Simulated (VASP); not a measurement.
# Rb2LiYF6 (Fm-3m) in VASP: single point with PBEsol

Aim: the single point of Rb2LiYF6 with PBEsol.

All numbers are computed with VASP 6.6.1; they aren't measurements. Logs are shortened: lines on timing, memory, paths and dates and some standing lists are left out, and cuts for length are marked.

## 1. The cell of the first run

Symmetry: Fm-3m, No. 225, cubic system. The conventional cell has a = 8.713 Å, b = 8.713 Å, c = 8.713 Å, α = 90.00°, β = 90.00°, γ = 90.00°. Rb (site symmetry -43m) has 12 F at 3.08 Å and 4 Li at 3.77 Å and 4 Y at 3.77 Å within 4.1 Å. Li (site symmetry m-3m) has 6 F at 2.16 Å within 2.9 Å. Y (site symmetry m-3m) has 6 F at 2.19 Å within 2.9 Å. F (site symmetry 4mm) has 1 Li at 2.16 Å and 1 Y at 2.19 Å within 2.9 Å.

## 2. Single point, PBEsol

File INCAR:

```
SYSTEM = Rb2LiYF6
PREC = Accurate ; ENCUT = 520
EDIFF = 1E-7 ; ISMEAR = 0
SIGMA = 0.01 ; LREAL = .FALSE.
LASPH = .TRUE. ; NELM = 100
ALGO = Normal ; ISIF = 2
LWAVE = .FALSE. ; LCHARG = .FALSE.
GGA = PS ; NBANDS = 48
```

File KPOINTS:

```
Automatic mesh
0
G
  4 4 4
  0 0 0
```

File POSCAR:

```
Rb2LiYF6
1.0
    0.0000000000      4.3566260000      4.3566260000
    4.3566260000      0.0000000000      4.3566260000
    4.3566260000      4.3566260000      0.0000000000
Rb Li Y F
2 1 1 6
Direct
    0.7500000000      0.7500000000      0.7500000000
    0.2500000000      0.2500000000      0.2500000000
    0.5000000000      0.5000000000      0.5000000000
    0.0000000000      0.0000000000      0.0000000000
    0.7481900000      0.2518100000      0.2518100000
    0.2518100000      0.2518100000      0.7481900000
    0.2518100000      0.7481900000      0.7481900000
    0.2518100000      0.7481900000      0.2518100000
    0.7481900000      0.2518100000      0.7481900000
    0.7481900000      0.7481900000      0.2518100000
```

Potentials or basis: VASP PAW PBE potentials, release 64 (Rb_sv, Li_sv, Y_sv, F).

Run with:

```console
cat potpaw_PBE.64/Rb_sv/POTCAR potpaw_PBE.64/Li_sv/POTCAR potpaw_PBE.64/Y_sv/POTCAR potpaw_PBE.64/F/POTCAR > POTCAR
mpirun -np 1 vasp_std > vasp.out
```

OUTCAR:

```text
SYSTEM = Rb2LiYF6
   PREC = Accurate
   ENCUT = 520
   EDIFF = 1E-7
   ISMEAR = 0
   LREAL = .FALSE.
   LASPH = .TRUE.
   NELM = 100
   ISIF = 2
   GGA = PS

 ion  position               nearest neighbor table
   1  0.750  0.750  0.750-   6 3.08   6 3.08  10 3.08  10 3.08   7 3.08   9 3.08   5 3.08   8 3.08
                             8 3.08   7 3.08   9 3.08   5 3.08   3 3.77   4 3.77   3 3.77   3 3.77
   2  0.250  0.250  0.250-   6 3.08   6 3.08  10 3.08  10 3.08   7 3.08   9 3.08   7 3.08   8 3.08
                             8 3.08   5 3.08   9 3.08   5 3.08   3 3.77   4 3.77   4 3.77   3 3.77
   3  0.500  0.500  0.500-   5 2.16   6 2.16   7 2.16   8 2.16   9 2.16  10 2.16   2 3.77   2 3.77
                             1 3.77   2 3.77   2 3.77   1 3.77   1 3.77   1 3.77
   4  0.000  0.000  0.000-   5 2.19   6 2.19   7 2.19   8 2.19   9 2.19  10 2.19   1 3.77   1 3.77
                             1 3.77   2 3.77   1 3.77   2 3.77   2 3.77   2 3.77
   5  0.748  0.252  0.252-   3 2.16   4 2.19   2 3.08   2 3.08   1 3.08   1 3.08
   6  0.252  0.252  0.748-   3 2.16   4 2.19   2 3.08   2 3.08   1 3.08   1 3.08
   7  0.252  0.748  0.748-   3 2.16   4 2.19   1 3.08   2 3.08   2 3.08   1 3.08
   8  0.252  0.748  0.252-   3 2.16   4 2.19   2 3.08   2 3.08   1 3.08   1 3.08
   9  0.748  0.252  0.748-   3 2.16   4 2.19   1 3.08   2 3.08   2 3.08   1 3.08
  10  0.748  0.748  0.252-   3 2.16   4 2.19   1 3.08   2 3.08   2 3.08   1 3.08

  LATTYP: Found a face centered cubic cell.
 ALAT       =     8.7132520000

  Lattice vectors:

 A1 = (   0.0000000000,   4.3566260000,   4.3566260000)
 A2 = (   4.3566260000,   0.0000000000,   4.3566260000)
 A3 = (   4.3566260000,   4.3566260000,   0.0000000000)

Analysis of symmetry for initial positions (statically):
=====================================================================
 Subroutine PRICEL returns:
 Original cell was already a primitive cell.

 Routine SETGRP: Setting up the symmetry group for a
 face centered cubic supercell.

 Subroutine GETGRP returns: Found 48 space group operations
 (whereof 48 operations were pure point group operations)
 out of a pool of 48 trial point group operations.

The static configuration has the point symmetry O_h .

Analysis of symmetry for dynamics (positions and initial velocities):
=====================================================================
 Subroutine PRICEL returns:
 Original cell was already a primitive cell.

 Routine SETGRP: Setting up the symmetry group for a
 face centered cubic supercell.

 Subroutine GETGRP returns: Found 48 space group operations
 (whereof 48 operations were pure point group operations)
 out of a pool of 48 trial point group operations.

The dynamic configuration has the point symmetry O_h .

 Subroutine INISYM returns: Found 48 space group operations
 (whereof 48 operations are pure point group operations),
 and found     1 'primitive' translations

----------------------------------------------------------------------------------------

                                     Primitive cell

  volume of cell :     165.3792

  direct lattice vectors                    reciprocal lattice vectors
     0.000000000  4.356626000  4.356626000    -0.114767712  0.114767712  0.114767712
     4.356626000  0.000000000  4.356626000     0.114767712 -0.114767712  0.114767712
     4.356626000  4.356626000  0.000000000     0.114767712  0.114767712 -0.114767712

  length of vectors
     6.161199575  6.161199575  6.161199575     0.198783509  0.198783509  0.198783509

  position of ions in fractional coordinates (direct lattice)
     0.750000000  0.750000000  0.750000000
     0.250000000  0.250000000  0.250000000
     0.500000000  0.500000000  0.500000000
     0.000000000  0.000000000  0.000000000
     0.748190000  0.251810000  0.251810000
     0.251810000  0.251810000  0.748190000
     0.251810000  0.748190000  0.748190000
     0.251810000  0.748190000  0.251810000
     0.748190000  0.251810000  0.748190000
     0.748190000  0.748190000  0.251810000

  ion indices of the primitive-cell ions
   primitive index   ion index
                 1           1
                 2           2
                 3           3
                 4           4
                 5           5
                 6           6
                 7           7
                 8           8
                 9           9
                10          10

----------------------------------------------------------------------------------------

 KPOINTS: Automatic mesh

Automatic generation of k-mesh.
 Grid dimensions read from file:
 generate k-points for:    4    4    4

 Generating k-lattice:

  Cartesian coordinates                     Fractional coordinates (reciprocal lattice)
    -0.028691928  0.028691928  0.028691928     0.250000000  0.000000000  0.000000000
     0.028691928 -0.028691928  0.028691928     0.000000000  0.250000000  0.000000000
     0.028691928  0.028691928 -0.028691928     0.000000000  0.000000000  0.250000000

  Length of vectors
     0.049695877  0.049695877  0.049695877

  Shift w.r.t. Gamma in fractional coordinates (k-lattice)
     0.000000000  0.000000000  0.000000000

 Subroutine IBZKPT returns following result:
 ===========================================

 Found      8 irreducible k-points:

 Following reciprocal coordinates:
            Coordinates               Weight
  0.000000  0.000000  0.000000      1.000000
  0.250000  0.000000  0.000000      8.000000
  0.500000  0.000000  0.000000      4.000000
  0.250000  0.250000  0.000000      6.000000
  0.500000  0.250000  0.000000     24.000000
 -0.250000  0.250000  0.000000     12.000000
  0.500000  0.500000  0.000000      3.000000
 -0.250000  0.500000  0.250000      6.000000
   k-points           NKPTS =      8   k-points in BZ     NKDIM =      8   number of bands    NBANDS=     48
   number of dos      NEDOS =    301   number of ions     NIONS =     10
   total plane-waves  NPLWV = 110592
   dimension x,y,z NGX =    48 NGY =   48 NGZ =   48
   dimension x,y,z NGXF=    96 NGYF=   96 NGZF=   96
   ions per type =               2   1   1   6
   NGX,Y,Z   is equivalent  to a cutoff of  12.95, 12.95, 12.95 a.u.
   NGXF,Y,Z  is equivalent  to a cutoff of  25.90, 25.90, 25.90 a.u.
 SYSTEM =  Rb2LiYF6
   PREC   = accura    normal or accurate (medium, high low for compatibility)
   ISTART =      0    job   : 0-new  1-cont  2-samecut
   ICHARG =      2    charge: 1-file 2-atom 10-const
   ISPIN  =      1    spin polarized calculation?
   LNONCOLLINEAR =      F non collinear calculations
   LSORBIT =      F    spin-orbit coupling
   LASPH  =      T    aspherical Exc in radial PAW
   ENCUT  =  520.0 eV  38.22 Ry    6.18 a.u.  11.46 11.46 11.46*2*pi/ulx,y,z
   NELM   =    100;   NELMIN=  2; NELMDL= -5     # of ELM steps
   EDIFF  = 0.1E-06   stopping-criterion for ELM
   LREAL  =      F    real-space projection
   EDIFFG = 0.1E-05   stopping-criterion for IOM
   NSW    =      0    number of steps for IOM
   IBRION =     -1    ionic relax: 0-MD 1-quasi-New 2-CG
   NFREE  =      0    steps in history (QN), initial steepest desc. (CG)
   ISIF   =      2    stress and relaxation
   ISYM   =      2    0-nonsym 1-usesym 2-fastsym
   POTIM  = 0.5000    time-step for ionic-motion
   TEBEG  =    0.0;   TEEND  =   0.0 temperature during run
   PSTRESS=    0.0 pullay stress
   NELECT =      74.0000    total number of electrons
   NUPDOWN=      -1.0000    fix difference up-down
   EMIN   =  10.00;   EMAX   =-10.00  energy-range for DOS
   EFERMI =   0.00;   METHOD = LEGACY
   ISMEAR =     0;   SIGMA  =   0.01  broadening in eV -4-tet -1-fermi 0-gaus
   EFERMI_NEDOS =   21; number of points for ismear=-14 and -15
   IALGO  =     38    algorithm
   IMIX   =      4    mixing-type and parameters
     AMIX     =   0.40;   BMIX     =  1.00
     AMIX_MAG =   1.60;   BMIX_MAG =  1.00
  volume/ion in A,a.u.               =      16.54       111.60
  Fermi-wavevector in a.u.,A,eV,Ry     =   1.252156  2.366232 21.332504  1.567895
  Thomas-Fermi vector in A             =   2.386070
   LORBIT       =      0    0 simple, 1 ext, 2 COOP (PROOUT), +10 PAW based schemes
   GGA     = PS    functional components
   LHFCALC =     F    Hartree Fock is set to
   AEXX    =    0.0000 exact exchange contribution
   IVDW    =     0    specifies the selected vdW correction
   LEPSILON=     F    determine dielectric tensor
   LRPA    =     F    only Hartree local field effects (RPA)
 non-spin polarized calculation
 Gauss-broadening in eV      SIGMA  =   0.01
  energy-cutoff  :      520.00
  volume of cell :      165.38
 maximum number of plane-waves:      4520
 NGX is ok and might be reduce to    48
   NGX = 23   NGY = 23   NGZ = 23

 number of electron      73.9999968 magnetization

 Free energy of the ion-electron system (eV)
  ---------------------------------------------------
  ext. energy  EPLUGINS =         0.00000000
  ---------------------------------------------------
  free energy    TOTEN  =       -55.97612015 eV

  energy without entropy =      -55.97612015  energy(sigma->0) =      -55.97612015

 E-fermi :  -2.4223     XC(G=0):  -9.0991

 val. band max:       -2.5515237132   @ k =   0.0000   0.0000   0.0000
 cond. band min:       4.1568161242   @ k =   0.0000   0.0000   0.0000
 fundamental gap:      6.7083398374
 Fermi energy:        -2.4223350708

 k-point     1 :       0.0000    0.0000    0.0000
  band No.  band energies     occupation
      1     -43.0318      2.00000
      2     -40.7736      2.00000
      3     -25.1189      2.00000
      4     -25.0649      2.00000
      5     -22.6026      2.00000
      6     -22.6026      2.00000
[... 40 lines left out ...]
     47       9.3056      0.00000
     48       9.3056      0.00000

 k-point     2 :       0.2500    0.0000    0.0000
  band No.  band energies     occupation
      1     -43.0317      2.00000
      2     -40.7735      2.00000
      3     -25.1098      2.00000
      4     -25.0705      2.00000
      5     -22.6258      2.00000
      6     -22.5899      2.00000
[... 40 lines left out ...]
     47       9.2379      0.00000
     48       9.2430      0.00000

 k-point     3 :       0.5000    0.0000    0.0000
  band No.  band energies     occupation
      1     -43.0317      2.00000
      2     -40.7735      2.00000
      3     -25.0899      2.00000
      4     -25.0868      2.00000
      5     -22.6482      2.00000
      6     -22.5767      2.00000
[... 40 lines left out ...]
     47       9.0510      0.00000
     48       9.0513      0.00000

 k-point     4 :       0.2500    0.2500    0.0000
  band No.  band energies     occupation
      1     -43.0318      2.00000
      2     -40.7735      2.00000
      3     -25.1085      2.00000
      4     -25.0705      2.00000
      5     -22.6058      2.00000
      6     -22.6058      2.00000
[... 40 lines left out ...]
     47       8.8464      0.00000
     48       9.1828      0.00000

 k-point     5 :       0.5000    0.2500    0.0000
  band No.  band energies     occupation
      1     -43.0317      2.00000
      2     -40.7735      2.00000
      3     -25.0949      2.00000
      4     -25.0804      2.00000
      5     -22.6273      2.00000
      6     -22.5932      2.00000
[... 40 lines left out ...]
     47       8.7859      0.00000
     48       8.8068      0.00000

 k-point     6 :      -0.2500    0.2500    0.0000
  band No.  band energies     occupation
      1     -43.0317      2.00000
      2     -40.7735      2.00000
      3     -25.0978      2.00000
      4     -25.0788      2.00000
      5     -22.6265      2.00000
      6     -22.6030      2.00000
[... 40 lines left out ...]
     47       8.7261      0.00000
     48       8.8498      0.00000

 k-point     7 :       0.5000    0.5000    0.0000
  band No.  band energies     occupation
      1     -43.0317      2.00000
      2     -40.7735      2.00000
      3     -25.0979      2.00000
      4     -25.0760      2.00000
      5     -22.6088      2.00000
      6     -22.6088      2.00000
[... 40 lines left out ...]
     47       9.0504      0.00000
     48       9.0504      0.00000

 k-point     8 :      -0.2500    0.5000    0.2500
  band No.  band energies     occupation
      1     -43.0317      2.00000
      2     -40.7735      2.00000
      3     -25.0870      2.00000
      4     -25.0870      2.00000
      5     -22.6092      2.00000
      6     -22.6004      2.00000
[... 40 lines left out ...]
     47       8.2858      0.00000
     48       9.0014      0.00000

------------------------ aborting loop because EDIFF is reached ----------------------------------------

  FORCE on cell =-STRESS in cart. coord.  units (eV):
  Direction    XX          YY          ZZ          XY          YZ          ZX
  --------------------------------------------------------------------------------------
  -------------------------------------------------------------------------------------
  Total       -3.4783071     -3.4783071     -3.4783071     -0.0000000      0.0000000     -0.0000000
  in kB      -33.6974995    -33.6974995    -33.6974995     -0.0000000      0.0000000     -0.0000000
  external PRESSURE =     -33.6974995 kB  Pullay stress =       0.0000000 kB

 VOLUME and BASIS-vectors are now :
 -----------------------------------------------------------------------------
  energy-cutoff  :      520.00
  volume of cell :      165.38
      direct lattice vectors                 reciprocal lattice vectors
     0.000000000  4.356626000  4.356626000    -0.114767712  0.114767712  0.114767712
     4.356626000  0.000000000  4.356626000     0.114767712 -0.114767712  0.114767712
     4.356626000  4.356626000  0.000000000     0.114767712  0.114767712 -0.114767712

 POSITION                                       TOTAL-FORCE (eV/Angst)
 -----------------------------------------------------------------------------------
      6.53494      6.53494      6.53494         0.000000      0.000000      0.000000
      2.17831      2.17831      2.17831        -0.000000      0.000000      0.000000
      4.35663      4.35663      4.35663         0.000000      0.000000      0.000000
      0.00000      0.00000      0.00000         0.000000      0.000000     -0.000000
      2.19408      4.35663      4.35663        -0.294652      0.000000      0.000000
      4.35663      4.35663      2.19408         0.000000      0.000000     -0.294652
      6.51917      4.35663      4.35663         0.294652      0.000000      0.000000
      4.35663      2.19408      4.35663         0.000000     -0.294652      0.000000
      4.35663      6.51917      4.35663         0.000000      0.294652      0.000000
      4.35663      4.35663      6.51917         0.000000      0.000000      0.294652
 -----------------------------------------------------------------------------------
    total drift:                               -0.000000     -0.000000      0.000000

  FREE ENERGIE OF THE ION-ELECTRON SYSTEM (eV)
  ---------------------------------------------------
  free  energy   TOTEN  =       -55.9761201490 eV

  energy  without entropy=      -55.9761201490  energy(sigma->0) =      -55.97612015
```

Wall time 73 s (1 thread of Intel Xeon Platinum 8375C at 2.90GHz (Ice Lake), shared host); peak memory 0.37 GiB.

What came out:

```
Free energy            : -55.9761 eV
Largest force          : 0.295 eV/Å
Band gap on the k mesh : 6.71 eV, direct
```

Forces in eV/Å, atoms in the order of the input:
```
Rb   0.000  0.000  0.000
Rb   0.000  0.000  0.000
Li   0.000  0.000  0.000
Y    0.000  0.000  0.000
F   -0.295  0.000  0.000
F    0.000  0.000 -0.295
F    0.295  0.000  0.000
F    0.000 -0.295  0.000
F    0.000  0.295  0.000
F    0.000  0.000  0.295
```

Caveat: the cutoff is under 1.25 times the usual one of these potentials, so pressure, stress and relaxed cells hold a basis-set (Pulay) error; the PAW data sets were made with another functional, which shifts forces and pressure a little.
